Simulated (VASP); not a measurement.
# Li3Rh (Imm2) in VASP: single point with PBEsol

Aim: the single point of Li3Rh with PBEsol.

Program: VASP 6.6.1. These are calculated values, not measurements. Logs are shortened: lines on timing, memory, paths and dates and some standing lists are left out, and cuts for length are marked.

### 1 The cell of the first run

The structure is orthorhombic, space group Imm2 (No. 44). The conventional cell has a = 4.216 Å, b = 4.216 Å, c = 5.963 Å, α = 90.00°, β = 90.00°, γ = 90.00°. Within 3.4 Å of Li (site symmetry mm2) lie 10 Li at 2.58 to 3.13 Å and 4 Rh at 2.58 Å. Li (site symmetry mm2) has 4 Rh at 2.50 to 2.67 Å and 10 Li at 2.50 to 3.13 Å within 3.3 Å. Within 3.3 Å of Li (site symmetry mm2) lie 8 Li at 2.50 to 2.67 Å and 6 Rh at 2.98 Å. Rh (site symmetry mm2) has 14 Li at 2.50 to 2.98 Å within 3.3 Å.

### 2 Single point, PBEsol (one atom moved)

File INCAR:

```
PREC = Accurate
ENCUT = 750
EDIFF = 1E-6
ISMEAR = 0
SIGMA = 0.1
LREAL = False
LASPH = True
NELM = 120
ALGO = Normal
ISIF = 2
LWAVE = False
LCHARG = False
GGA = PS
NBANDS = 20
GGA_COMPAT = False
```

File KPOINTS:

```
Automatic mesh
0
Gamma
  10 10 10
```

File POSCAR:

```
Li3Rh
1.0
    0.0000000000      2.9814105800      2.9814105800
    2.9814105800      0.0000000000      2.9814105800
    2.9814105800      2.9814105800      0.0000000000
Li Rh
3 1
Direct
    0.2500000000      0.2500000000      0.2500000000
    0.7248441223      0.7751558777      0.7751558777
    0.5000000000      0.5000000000      0.5000000000
    0.0000000000      0.0000000000      0.0000000000
```

Potentials or basis: VASP PAW PBE potentials, release 64 (Li_sv, Rh_pv).

Launch:

```console
cat potpaw_PBE.64/Li_sv/POTCAR potpaw_PBE.64/Rh_pv/POTCAR > POTCAR
mpirun -np 1 vasp_std > vasp.out
```

OUTCAR:

```text
PREC = Accurate
   ENCUT = 750
   EDIFF = 1E-6
   ISMEAR = 0
   LREAL = False
   LASPH = True
   NELM = 120
   ISIF = 2
   GGA = PS

 ion  position               nearest neighbor table
   1  0.250  0.250  0.250-   4 2.58   4 2.58   4 2.58   3 2.58   3 2.58   3 2.58   4 2.58   3 2.58

   2  0.725  0.775  0.775-   4 2.50   4 2.50   3 2.50   3 2.50   4 2.67   4 2.67
   3  0.500  0.500  0.500-   2 2.50   2 2.50   1 2.58   1 2.58   1 2.58   1 2.58   4 2.98   4 2.98
                             4 2.98   4 2.98   4 2.98   4 2.98
   4  0.000  0.000  0.000-   2 2.50   2 2.50   1 2.58   1 2.58   1 2.58   1 2.58   2 2.67   2 2.67
                             3 2.98   3 2.98   3 2.98   3 2.98   3 2.98   3 2.98

  LATTYP: Found a face centered cubic cell.
 ALAT       =     5.9628211600

  Lattice vectors:

 A1 = (   0.0000000000,   2.9814105800,   2.9814105800)
 A2 = (   2.9814105800,   0.0000000000,   2.9814105800)
 A3 = (   2.9814105800,   2.9814105800,   0.0000000000)

Analysis of symmetry for initial positions (statically):
=====================================================================
 Subroutine PRICEL returns:
 Original cell was already a primitive cell.

 Routine SETGRP: Setting up the symmetry group for a
 face centered cubic supercell.

 Subroutine GETGRP returns: Found  4 space group operations
 (whereof  4 operations were pure point group operations)
 out of a pool of 48 trial point group operations.

The static configuration has the point symmetry C_2v.

Analysis of symmetry for dynamics (positions and initial velocities):
=====================================================================
 Subroutine PRICEL returns:
 Original cell was already a primitive cell.

 Routine SETGRP: Setting up the symmetry group for a
 face centered cubic supercell.

 Subroutine GETGRP returns: Found  4 space group operations
 (whereof  4 operations were pure point group operations)
 out of a pool of 48 trial point group operations.

The dynamic configuration has the point symmetry C_2v.

 Subroutine INISYM returns: Found  4 space group operations
 (whereof  4 operations are pure point group operations),
 and found     1 'primitive' translations

----------------------------------------------------------------------------------------

                                     Primitive cell

  volume of cell :      53.0024

  direct lattice vectors                    reciprocal lattice vectors
     0.000000000  2.981410580  2.981410580    -0.167705852  0.167705852  0.167705852
     2.981410580  0.000000000  2.981410580     0.167705852 -0.167705852  0.167705852
     2.981410580  2.981410580  0.000000000     0.167705852  0.167705852 -0.167705852

  length of vectors
     4.216351277  4.216351277  4.216351277     0.290475056  0.290475056  0.290475056

  position of ions in fractional coordinates (direct lattice)
     0.250000000  0.250000000  0.250000000
     0.724844122  0.775155878  0.775155878
     0.500000000  0.500000000  0.500000000
     0.000000000  0.000000000  0.000000000

  ion indices of the primitive-cell ions
   primitive index   ion index
                 1           1
                 2           2
                 3           3
                 4           4

----------------------------------------------------------------------------------------

 KPOINTS: Automatic mesh

Automatic generation of k-mesh.
 Grid dimensions read from file:
 generate k-points for:   10   10   10

 Generating k-lattice:

  Cartesian coordinates                     Fractional coordinates (reciprocal lattice)
    -0.016770585  0.016770585  0.016770585     0.100000000  0.000000000  0.000000000
     0.016770585 -0.016770585  0.016770585     0.000000000  0.100000000  0.000000000
     0.016770585  0.016770585 -0.016770585     0.000000000  0.000000000  0.100000000

  Length of vectors
     0.029047506  0.029047506  0.029047506

  Shift w.r.t. Gamma in fractional coordinates (k-lattice)
     0.000000000  0.000000000  0.000000000

 Subroutine IBZKPT returns following result:
 ===========================================

 Found    171 irreducible k-points:

 Following reciprocal coordinates:
            Coordinates               Weight
  0.000000  0.000000  0.000000      1.000000
  0.100000  0.000000  0.000000      4.000000
  0.000000  0.100000  0.000000      4.000000
  0.200000  0.000000  0.000000      4.000000
  0.000000  0.200000  0.000000      4.000000
  0.300000  0.000000  0.000000      4.000000
[... 16 lines left out ...]
  0.000000  0.400000  0.100000      4.000000
  0.100000  0.000000  0.400000      8.000000
 [... further k-points ...]
   k-points           NKPTS =    171   k-points in BZ     NKDIM =    171   number of bands    NBANDS=     20
   number of dos      NEDOS =    301   number of ions     NIONS =      4
   total plane-waves  NPLWV =  64000
   dimension x,y,z NGX =    40 NGY =   40 NGZ =   40
   dimension x,y,z NGXF=    80 NGYF=   80 NGZF=   80
   ions per type =               3   1
   NGX,Y,Z   is equivalent  to a cutoff of  15.77, 15.77, 15.77 a.u.
   NGXF,Y,Z  is equivalent  to a cutoff of  31.54, 31.54, 31.54 a.u.
 SYSTEM =  unknown system
   PREC   = accura    normal or accurate (medium, high low for compatibility)
   ISTART =      0    job   : 0-new  1-cont  2-samecut
   ICHARG =      2    charge: 1-file 2-atom 10-const
   ISPIN  =      1    spin polarized calculation?
   LNONCOLLINEAR =      F non collinear calculations
   LSORBIT =      F    spin-orbit coupling
   LASPH  =      T    aspherical Exc in radial PAW
   ENCUT  =  750.0 eV  55.12 Ry    7.42 a.u.   9.42  9.42  9.42*2*pi/ulx,y,z
   NELM   =    120;   NELMIN=  2; NELMDL= -5     # of ELM steps
   EDIFF  = 0.1E-05   stopping-criterion for ELM
   LREAL  =      F    real-space projection
   EDIFFG = 0.1E-04   stopping-criterion for IOM
   NSW    =      0    number of steps for IOM
   IBRION =     -1    ionic relax: 0-MD 1-quasi-New 2-CG
   NFREE  =      0    steps in history (QN), initial steepest desc. (CG)
   ISIF   =      2    stress and relaxation
   ISYM   =      2    0-nonsym 1-usesym 2-fastsym
   POTIM  = 0.5000    time-step for ionic-motion
   TEBEG  =    0.0;   TEEND  =   0.0 temperature during run
   PSTRESS=    0.0 pullay stress
   NELECT =      24.0000    total number of electrons
   NUPDOWN=      -1.0000    fix difference up-down
   EMIN   =  10.00;   EMAX   =-10.00  energy-range for DOS
   EFERMI =   0.00;   METHOD = LEGACY
   ISMEAR =     0;   SIGMA  =   0.10  broadening in eV -4-tet -1-fermi 0-gaus
   EFERMI_NEDOS =   21; number of points for ismear=-14 and -15
   IALGO  =     38    algorithm
   IMIX   =      4    mixing-type and parameters
     AMIX     =   0.40;   BMIX     =  1.00
     AMIX_MAG =   1.60;   BMIX_MAG =  1.00
  volume/ion in A,a.u.               =      13.25        89.42
  Fermi-wavevector in a.u.,A,eV,Ry     =   1.257130  2.375631 21.502312  1.580375
  Thomas-Fermi vector in A             =   2.390804
   LORBIT       =      0    0 simple, 1 ext, 2 COOP (PROOUT), +10 PAW based schemes
   GGA     = PS    functional components
   LHFCALC =     F    Hartree Fock is set to
   AEXX    =    0.0000 exact exchange contribution
   IVDW    =     0    specifies the selected vdW correction
   LEPSILON=     F    determine dielectric tensor
   LRPA    =     F    only Hartree local field effects (RPA)
 non-spin polarized calculation
 Gauss-broadening in eV      SIGMA  =   0.10
  energy-cutoff  :      750.00
  volume of cell :       53.00
 maximum number of plane-waves:      2501
 NGX is ok and might be reduce to    40
   NGX = 19   NGY = 19   NGZ = 19

 number of electron      24.0000000 magnetization

 Free energy of the ion-electron system (eV)
  ---------------------------------------------------
  ext. energy  EPLUGINS =         0.00000000
  ---------------------------------------------------
  free energy    TOTEN  =       -13.89844971 eV

  energy without entropy =      -13.89350964  energy(sigma->0) =      -13.89597967

 E-fermi :   3.5628     XC(G=0):  -9.7892

 val. band max:        3.5619842841   @ k =   0.0000   0.5000   0.0000
 cond. band min:       3.6101999247   @ k =  -0.3000   0.5000   0.2000
 fundamental gap:      0.0482156406
 Fermi energy:         3.5628177119

 k-point     1 :       0.0000    0.0000    0.0000
  band No.  band energies     occupation
      1     -41.1424      2.00000
      2     -41.0515      2.00000
      3     -41.0380      2.00000
      4     -41.0303      2.00000
      5     -40.5380      2.00000
      6     -40.5064      2.00000
[... 12 lines left out ...]
     19      12.4684      0.00000
     20      12.6695      0.00000

 k-point     2 :       0.1000    0.0000    0.0000
  band No.  band energies     occupation
      1     -41.1438      2.00000
      2     -41.0525      2.00000
      3     -41.0380      2.00000
      4     -41.0304      2.00000
      5     -40.5352      2.00000
      6     -40.5070      2.00000
[... 12 lines left out ...]
     19      12.6315      0.00000
     20      12.7460      0.00000

 k-point     3 :       0.0000    0.1000    0.0000
  band No.  band energies     occupation
      1     -41.1433      2.00000
      2     -41.0516      2.00000
      3     -41.0385      2.00000
      4     -41.0307      2.00000
      5     -40.5364      2.00000
      6     -40.5066      2.00000
[... 12 lines left out ...]
     19      12.4860      0.00000
     20      12.5677      0.00000

 k-point     4 :       0.2000    0.0000    0.0000
  band No.  band energies     occupation
      1     -41.1473      2.00000
      2     -41.0552      2.00000
      3     -41.0382      2.00000
      4     -41.0306      2.00000
      5     -40.5286      2.00000
      6     -40.5077      2.00000
[... 429 lines left out ...]
 k-point    23 :       0.0000    0.4000    0.1000
  band No.  band energies     occupation
      1     -41.1483      2.00000
      2     -41.0522      2.00000
      3     -41.0459      2.00000
      4     -41.0328      2.00000
      5     -40.5294      2.00000
      6     -40.5006      2.00000
[... 12 lines left out ...]
     19      13.6982      0.00000
     20      15.2746      0.00000

 k-point    24 :       0.1000    0.0000    0.4000
  band No.  band energies     occupation
      1     -41.1479      2.00000
      2     -41.0543      2.00000
      3     -41.0431      2.00000
      4     -41.0337      2.00000
      5     -40.5289      2.00000
      6     -40.5013      2.00000
[... 12 lines left out ...]
     19      13.7004      0.00000
     20      15.0636      0.00000

 [... further k-points ...]

------------------------ aborting loop because EDIFF is reached ----------------------------------------

  FORCE on cell =-STRESS in cart. coord.  units (eV):
  Direction    XX          YY          ZZ          XY          YZ          ZX
  --------------------------------------------------------------------------------------
  -------------------------------------------------------------------------------------
  Total       -0.1188782     -0.0599207     -0.0599207      0.0000000     -0.0512921      0.0000000
  in kB       -3.5934974     -1.8113063     -1.8113063      0.0000000     -1.5504797      0.0000000
  external PRESSURE =      -2.4053700 kB  Pullay stress =       0.0000000 kB

 VOLUME and BASIS-vectors are now :
 -----------------------------------------------------------------------------
  energy-cutoff  :      750.00
  volume of cell :       53.00
      direct lattice vectors                 reciprocal lattice vectors
     0.000000000  2.981410580  2.981410580    -0.167705852  0.167705852  0.167705852
     2.981410580  0.000000000  2.981410580     0.167705852 -0.167705852  0.167705852
     2.981410580  2.981410580  0.000000000     0.167705852  0.167705852 -0.167705852

 POSITION                                       TOTAL-FORCE (eV/Angst)
 -----------------------------------------------------------------------------------
      1.49071      1.49071      1.49071         0.075500      0.000000      0.000000
      4.62212      4.47212      4.47212        -0.512743      0.000000      0.000000
      2.98141      2.98141      2.98141         0.162986      0.000000      0.000000
      0.00000      0.00000      0.00000         0.274257     -0.000000     -0.000000
 -----------------------------------------------------------------------------------
    total drift:                                0.000035      0.000000      0.000000

  FREE ENERGIE OF THE ION-ELECTRON SYSTEM (eV)
  ---------------------------------------------------
  free  energy   TOTEN  =       -13.8984497069 eV

  energy  without entropy=      -13.8935096364  energy(sigma->0) =      -13.89597967
```

Wall time 7.6 min (1 thread of Intel Xeon 8259CL, shared host); peak memory 0.44 GiB.

Results:

```yaml
Free_energy: -13.8984 eV
Pressure: -0.2 GPa
Largest_force: 0.513 eV/Å
Band_gap_on_the_k_mesh: zero (bands 12 and 13 overlap by 0.29 eV)
```

Forces on the atoms (eV/Å):
```
Li   0.075  0.000  0.000
Li  -0.513  0.000  0.000
Li   0.163  0.000  0.000
Rh   0.274  0.000  0.000
```

Stress tensor (GPa, compression positive):
```
-0.36  0.00  0.00
 0.00 -0.18 -0.16
 0.00 -0.16 -0.18
```

Caveat: the cell differs from its parent crystal (one atom moved); the PAW data sets were made with another functional, which shifts forces and pressure a little.
